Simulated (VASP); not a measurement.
# LaMg (Pm-3m) in VASP: single point with PBEsol

Aim: the single point of LaMg with PBEsol.

Program: VASP 6.6.1. These are calculated values, not measurements. Logs are shortened: lines on timing, memory, paths and dates and some standing lists are left out, and cuts for length are marked.

**1. The cell of the first run**

The structure is cubic, space group Pm-3m (No. 221). The conventional cell has a = 3.965 Å, b = 3.965 Å, c = 3.965 Å, α = 90.00°, β = 90.00°, γ = 90.00°. La (site symmetry m-3m) has 8 Mg at 3.43 Å and 6 La at 3.96 Å within 4.5 Å. Within 4.5 Å of Mg (site symmetry m-3m) lie 8 La at 3.43 Å and 6 Mg at 3.96 Å.

**2. Single point, PBEsol**

INCAR

```
ALGO = Normal
EDIFF = 1E-6
ENCUT = 600
GGA = PS
GGA_COMPAT = F
ISIF = 2
ISMEAR = 1
LASPH = T
LCHARG = T
LELF = T
LMAXMIX = 6
LREAL = F
LVHAR = T
LWAVE = F
NBANDS = 14
NELM = 200
PREC = Accurate
SIGMA = 0.05
```

KPOINTS

```
k-points
0
Gamma
  5 5 5
```

POSCAR

```
LaMg
1.0
    3.9650000000      0.0000000000      0.0000000000
    0.0000000000      3.9650000000      0.0000000000
    0.0000000000      0.0000000000      3.9650000000
La Mg
1 1
Direct
    0.5000000000      0.5000000000      0.5000000000
    0.0000000000      0.0000000000      0.0000000000
```

Potentials or basis: VASP PAW PBE potentials, release 64 (La, Mg).

Command:

```sh
$ cat potpaw_PBE.64/La/POTCAR potpaw_PBE.64/Mg/POTCAR > POTCAR
$ mpirun -np 1 vasp_std > vasp.out
```

OUTCAR:

```text
EDIFF = 1E-6
   ENCUT = 600
   GGA = PS
   ISIF = 2
   ISMEAR = 1
   LASPH = T
   LREAL = F
   NELM = 200
   PREC = Accurate

 ion  position               nearest neighbor table
   1  0.500  0.500  0.500-   2 3.43   2 3.43   2 3.43   2 3.43   2 3.43   2 3.43   2 3.43   2 3.43

   2  0.000  0.000  0.000-   1 3.43   1 3.43   1 3.43   1 3.43   1 3.43   1 3.43   1 3.43   1 3.43

  LATTYP: Found a simple cubic cell.
 ALAT       =     3.9650000000

  Lattice vectors:

 A1 = (   3.9650000000,   0.0000000000,   0.0000000000)
 A2 = (   0.0000000000,   3.9650000000,   0.0000000000)
 A3 = (   0.0000000000,   0.0000000000,   3.9650000000)

Analysis of symmetry for initial positions (statically):
=====================================================================
 Subroutine PRICEL returns:
 Original cell was already a primitive cell.

 Routine SETGRP: Setting up the symmetry group for a
 simple cubic supercell.

 Subroutine GETGRP returns: Found 48 space group operations
 (whereof 48 operations were pure point group operations)
 out of a pool of 48 trial point group operations.

The static configuration has the point symmetry O_h .

Analysis of symmetry for dynamics (positions and initial velocities):
=====================================================================
 Subroutine PRICEL returns:
 Original cell was already a primitive cell.

 Routine SETGRP: Setting up the symmetry group for a
 simple cubic supercell.

 Subroutine GETGRP returns: Found 48 space group operations
 (whereof 48 operations were pure point group operations)
 out of a pool of 48 trial point group operations.

The dynamic configuration has the point symmetry O_h .

 Subroutine INISYM returns: Found 48 space group operations
 (whereof 48 operations are pure point group operations),
 and found     1 'primitive' translations

----------------------------------------------------------------------------------------

                                     Primitive cell

  volume of cell :      62.3347

  direct lattice vectors                    reciprocal lattice vectors
     3.965000000  0.000000000  0.000000000     0.252206810  0.000000000  0.000000000
     0.000000000  3.965000000  0.000000000     0.000000000  0.252206810  0.000000000
     0.000000000  0.000000000  3.965000000     0.000000000  0.000000000  0.252206810

  length of vectors
     3.965000000  3.965000000  3.965000000     0.252206810  0.252206810  0.252206810

  position of ions in fractional coordinates (direct lattice)
     0.500000000  0.500000000  0.500000000
     0.000000000  0.000000000  0.000000000

  ion indices of the primitive-cell ions
   primitive index   ion index
                 1           1
                 2           2

----------------------------------------------------------------------------------------

 KPOINTS: k-points

Automatic generation of k-mesh.
 Grid dimensions read from file:
 generate k-points for:    5    5    5

 Generating k-lattice:

  Cartesian coordinates                     Fractional coordinates (reciprocal lattice)
     0.050441362  0.000000000  0.000000000     0.200000000  0.000000000  0.000000000
     0.000000000  0.050441362  0.000000000     0.000000000  0.200000000  0.000000000
     0.000000000  0.000000000  0.050441362     0.000000000  0.000000000  0.200000000

  Length of vectors
     0.050441362  0.050441362  0.050441362

  Shift w.r.t. Gamma in fractional coordinates (k-lattice)
     0.000000000  0.000000000  0.000000000

 Subroutine IBZKPT returns following result:
 ===========================================

 Found     10 irreducible k-points:

 Following reciprocal coordinates:
            Coordinates               Weight
  0.000000  0.000000  0.000000      1.000000
  0.200000  0.000000  0.000000      6.000000
  0.400000  0.000000  0.000000      6.000000
  0.200000  0.200000  0.000000     12.000000
  0.400000  0.200000  0.000000     24.000000
  0.400000  0.400000  0.000000     12.000000
  0.200000  0.200000  0.200000      8.000000
  0.400000  0.200000  0.200000     24.000000
  0.400000  0.400000  0.200000     24.000000
  0.400000  0.400000  0.400000      8.000000
   k-points           NKPTS =     10   k-points in BZ     NKDIM =     10   number of bands    NBANDS=     14
   number of dos      NEDOS =    301   number of ions     NIONS =      2
   total plane-waves  NPLWV =  32768
   dimension x,y,z NGX =    32 NGY =   32 NGZ =   32
   dimension x,y,z NGXF=    64 NGYF=   64 NGZF=   64
   ions per type =               1   1
   NGX,Y,Z   is equivalent  to a cutoff of  13.42, 13.42, 13.42 a.u.
   NGXF,Y,Z  is equivalent  to a cutoff of  26.83, 26.83, 26.83 a.u.
 SYSTEM =  unknown system
   PREC   = accura    normal or accurate (medium, high low for compatibility)
   ISTART =      0    job   : 0-new  1-cont  2-samecut
   ICHARG =      2    charge: 1-file 2-atom 10-const
   ISPIN  =      1    spin polarized calculation?
   LNONCOLLINEAR =      F non collinear calculations
   LSORBIT =      F    spin-orbit coupling
   LASPH  =      T    aspherical Exc in radial PAW
   ENCUT  =  600.0 eV  44.10 Ry    6.64 a.u.   7.92  7.92  7.92*2*pi/ulx,y,z
   NELM   =    200;   NELMIN=  2; NELMDL= -5     # of ELM steps
   EDIFF  = 0.1E-05   stopping-criterion for ELM
   LREAL  =      F    real-space projection
   EDIFFG = 0.1E-04   stopping-criterion for IOM
   NSW    =      0    number of steps for IOM
   IBRION =     -1    ionic relax: 0-MD 1-quasi-New 2-CG
   NFREE  =      0    steps in history (QN), initial steepest desc. (CG)
   ISIF   =      2    stress and relaxation
   ISYM   =      2    0-nonsym 1-usesym 2-fastsym
   POTIM  = 0.5000    time-step for ionic-motion
   TEBEG  =    0.0;   TEEND  =   0.0 temperature during run
   PSTRESS=    0.0 pullay stress
   NELECT =      13.0000    total number of electrons
   NUPDOWN=      -1.0000    fix difference up-down
   EMIN   =  10.00;   EMAX   =-10.00  energy-range for DOS
   EFERMI =   0.00;   METHOD = LEGACY
   ISMEAR =     1;   SIGMA  =   0.05  broadening in eV -4-tet -1-fermi 0-gaus
   EFERMI_NEDOS =   21; number of points for ismear=-14 and -15
   IALGO  =     38    algorithm
   IMIX   =      4    mixing-type and parameters
     AMIX     =   0.40;   BMIX     =  1.00
     AMIX_MAG =   1.60;   BMIX_MAG =  1.00
  volume/ion in A,a.u.               =      31.17       210.33
  Fermi-wavevector in a.u.,A,eV,Ry     =   0.970836  1.834615 12.823811  0.942523
  Thomas-Fermi vector in A             =   2.101004
   LORBIT       =      0    0 simple, 1 ext, 2 COOP (PROOUT), +10 PAW based schemes
   GGA     = PS    functional components
   LHFCALC =     F    Hartree Fock is set to
   AEXX    =    0.0000 exact exchange contribution
   IVDW    =     0    specifies the selected vdW correction
   LEPSILON=     F    determine dielectric tensor
   LRPA    =     F    only Hartree local field effects (RPA)
 non-spin polarized calculation
 Methfessel and Paxton  Order N= 1 SIGMA  =   0.05
  energy-cutoff  :      600.00
  volume of cell :       62.33
 maximum number of plane-waves:      2103
 NGX is ok and might be reduce to    32
   NGX = 15   NGY = 15   NGZ = 15

 number of electron      12.9999999 magnetization

 Free energy of the ion-electron system (eV)
  ---------------------------------------------------
  ext. energy  EPLUGINS =         0.00000000
  ---------------------------------------------------
  free energy    TOTEN  =        -7.24220675 eV

  energy without entropy =       -7.24004947  energy(sigma->0) =       -7.24148765

 E-fermi :   5.2928     XC(G=0):  -9.1116

 val. band max:        5.1679289236   @ k =   0.4000   0.2000   0.2000
 cond. band min:       5.2986972587   @ k =   0.2000   0.2000   0.0000
 fundamental gap:      0.1307683351
 Fermi energy:         5.2927769974

 k-point     1 :       0.0000    0.0000    0.0000
  band No.  band energies     occupation
      1     -27.5541      2.00000
      2     -11.0115      2.00000
      3     -11.0115      2.00000
      4     -11.0115      2.00000
      5       0.5801      2.00000
      6       4.7801      2.00000
      7       4.7801      2.00000
      8       7.0359      0.00000
      9       7.0359      0.00000
     10       7.0359      0.00000
     11       7.1211      0.00000
     12       7.1211      0.00000
     13       7.1211      0.00000
     14       7.3064      0.00000

 k-point     2 :       0.2000    0.0000    0.0000
  band No.  band energies     occupation
      1     -27.5422      2.00000
      2     -11.1918      2.00000
      3     -10.9952      2.00000
      4     -10.9952      2.00000
      5       1.1033      2.00000
      6       4.9375      2.00000
      7       4.9886      2.00000
      8       6.8566      0.00000
      9       6.9856      0.00000
     10       6.9856      0.00000
     11       7.0452      0.00000
     12       7.1231      0.00000
     13       7.1231      0.00000
     14       7.2756      0.00000

 k-point     3 :       0.4000    0.0000    0.0000
  band No.  band energies     occupation
      1     -27.5228      2.00000
      2     -11.4660      2.00000
      3     -10.9688      2.00000
      4     -10.9688      2.00000
      5       2.3930      2.00000
      6       4.0302      2.00000
      7       5.4372     -0.00034
      8       6.7042      0.00000
      9       6.7042      0.00000
     10       6.8298      0.00000
     11       6.9718      0.00000
     12       7.1314      0.00000
     13       7.1314      0.00000
     14       7.2315      0.00000
[... 86 lines left out ...]
 k-point     9 :       0.4000    0.4000    0.2000
  band No.  band energies     occupation
      1     -27.4812      2.00000
      2     -11.3762      2.00000
      3     -11.3701      2.00000
      4     -11.0883      2.00000
      5       2.9121      2.00000
      6       4.6688      2.00000
      7       4.9671      2.00000
      8       6.1789     -0.00000
      9       6.9046      0.00000
     10       7.0318      0.00000
     11       7.0422      0.00000
     12       7.2895      0.00000
     13       7.3204      0.00000
     14       7.3898      0.00000

 k-point    10 :       0.4000    0.4000    0.4000
  band No.  band energies     occupation
      1     -27.4628      2.00000
      2     -11.3404      2.00000
      3     -11.3332      2.00000
      4     -11.3332      2.00000
      5       3.4459      2.00000
      6       4.1037      2.00000
      7       4.1037      2.00000
      8       6.3344      0.00000
      9       7.0588      0.00000
     10       7.0767      0.00000
     11       7.0767      0.00000
     12       7.3190      0.00000
     13       7.3483      0.00000
     14       7.3483      0.00000

------------------------ aborting loop because EDIFF is reached ----------------------------------------

  FORCE on cell =-STRESS in cart. coord.  units (eV):
  Direction    XX          YY          ZZ          XY          YZ          ZX
  --------------------------------------------------------------------------------------
  -------------------------------------------------------------------------------------
  Total       -0.6180161     -0.6180161     -0.6180161      0.0000000      0.0000000     -0.0000000
  in kB      -15.8847655    -15.8847655    -15.8847655      0.0000000      0.0000000     -0.0000000
  external PRESSURE =     -15.8847655 kB  Pullay stress =       0.0000000 kB

 VOLUME and BASIS-vectors are now :
 -----------------------------------------------------------------------------
  energy-cutoff  :      600.00
  volume of cell :       62.33
      direct lattice vectors                 reciprocal lattice vectors
     3.965000000  0.000000000  0.000000000     0.252206810  0.000000000  0.000000000
     0.000000000  3.965000000  0.000000000     0.000000000  0.252206810  0.000000000
     0.000000000  0.000000000  3.965000000     0.000000000  0.000000000  0.252206810

 POSITION                                       TOTAL-FORCE (eV/Angst)
 -----------------------------------------------------------------------------------
      1.98250      1.98250      1.98250         0.000000      0.000000      0.000000
      0.00000      0.00000      0.00000         0.000000      0.000000      0.000000
 -----------------------------------------------------------------------------------
    total drift:                                0.000000     -0.000000     -0.000000

  FREE ENERGIE OF THE ION-ELECTRON SYSTEM (eV)
  ---------------------------------------------------
  free  energy   TOTEN  =        -7.2422067452 eV

  energy  without entropy=       -7.2400494740  energy(sigma->0) =       -7.24148765
```

It took 18 s on 1 thread of Intel Xeon 8481C, shared host; peak memory 0.19 GiB.

Results:

- Free energy: -7.2422 eV
- Pressure: -1.6 GPa
- Band gap on the k mesh: zero (an odd number of electrons rules out a gap without spin polarisation)

Levels at points of the mesh, in eV from the Fermi level:
```
           k point  band 3  band 4  band 5  band 6  band 7  band 8  band 9  band 10
(0.00, 0.00, 0.00)  -16.30  -16.30   -4.71   -0.51   -0.51    1.74    1.74     1.74
```

Caveat: the PAW data sets were made with another functional, which shifts forces and pressure a little; spin-orbit coupling is left out, which moves the levels of the heavy elements.

The gap in the log of VASP goes by the Fermi energy; the results here count the filled bands.